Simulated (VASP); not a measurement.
Write the native input for VASP 6.6.1 that does the following.

* Task: single point
* Functional: PBEsol
* Potentials or basis: VASP PAW PBE potentials, release 64 (Ge_d, Ti_sv, Y_sv)
* Cutoff: 520 eV
* k mesh: 9 × 9 × 9
* Occupations: gaussian, width 0.0406 eV
* Spin: no spin polarisation
* Dipole correction: no
* Further INCAR settings: ALGO = Normal; EDIFF = 1e-07; NBANDS = 46

The structure of YTiGe lies in POSCAR:

```
YTiGe
1.0
    0.0000000000      4.0381670000      0.0000000000
    4.0381670000      0.0000000000      0.0000000000
    2.0190840000      2.0190840000     -7.6085890000
Ge Ti Y
2 2 2
Direct
    0.1360000000      0.1360000000      0.7280000000
    0.8640000000      0.8640000000      0.2720000000
    0.5000000000      0.0000000000      0.0000000000
    0.0000000000      0.5000000000      0.0000000000
    0.3330000000      0.3330000000      0.3340000000
    0.6670000000      0.6670000000      0.6660000000
```

These files were run (other wordings do the same):

INCAR

```
ALGO = Normal ; EDIFF = 1E-7
ENCUT = 520 ; GGA = PS
ISIF = 2 ; ISMEAR = 0
LASPH = T ; LCHARG = T
LELF = T ; LREAL = F
LVHAR = T ; LWAVE = F
NBANDS = 46 ; NELM = 80
PREC = Accurate ; SIGMA = 0.0406
```

KPOINTS

```
k-points
0
Gamma
  9 9 9
```

Potentials or basis: VASP PAW PBE potentials, release 64 (Ge_d, Ti_sv, Y_sv).

Launch:

```sh
$ cat potpaw_PBE.64/Ge_d/POTCAR potpaw_PBE.64/Ti_sv/POTCAR potpaw_PBE.64/Y_sv/POTCAR > POTCAR
$ mpirun -np 1 vasp_std > vasp.out
```

It gave:

```json
{"Pressure": "-1.5 GPa", "Largest force": "1.268 eV/Å", "Band gap on the k mesh": "zero (bands 37 and 38 overlap by 0.60 eV)"}
```

Caveat: the PAW data sets were made with another functional, which shifts forces and pressure a little.

Wall time 5.2 min on 1 thread of Intel(R) Xeon(R) 6975P-C (Granite Rapids) (shared host), peak memory 0.51 GiB.
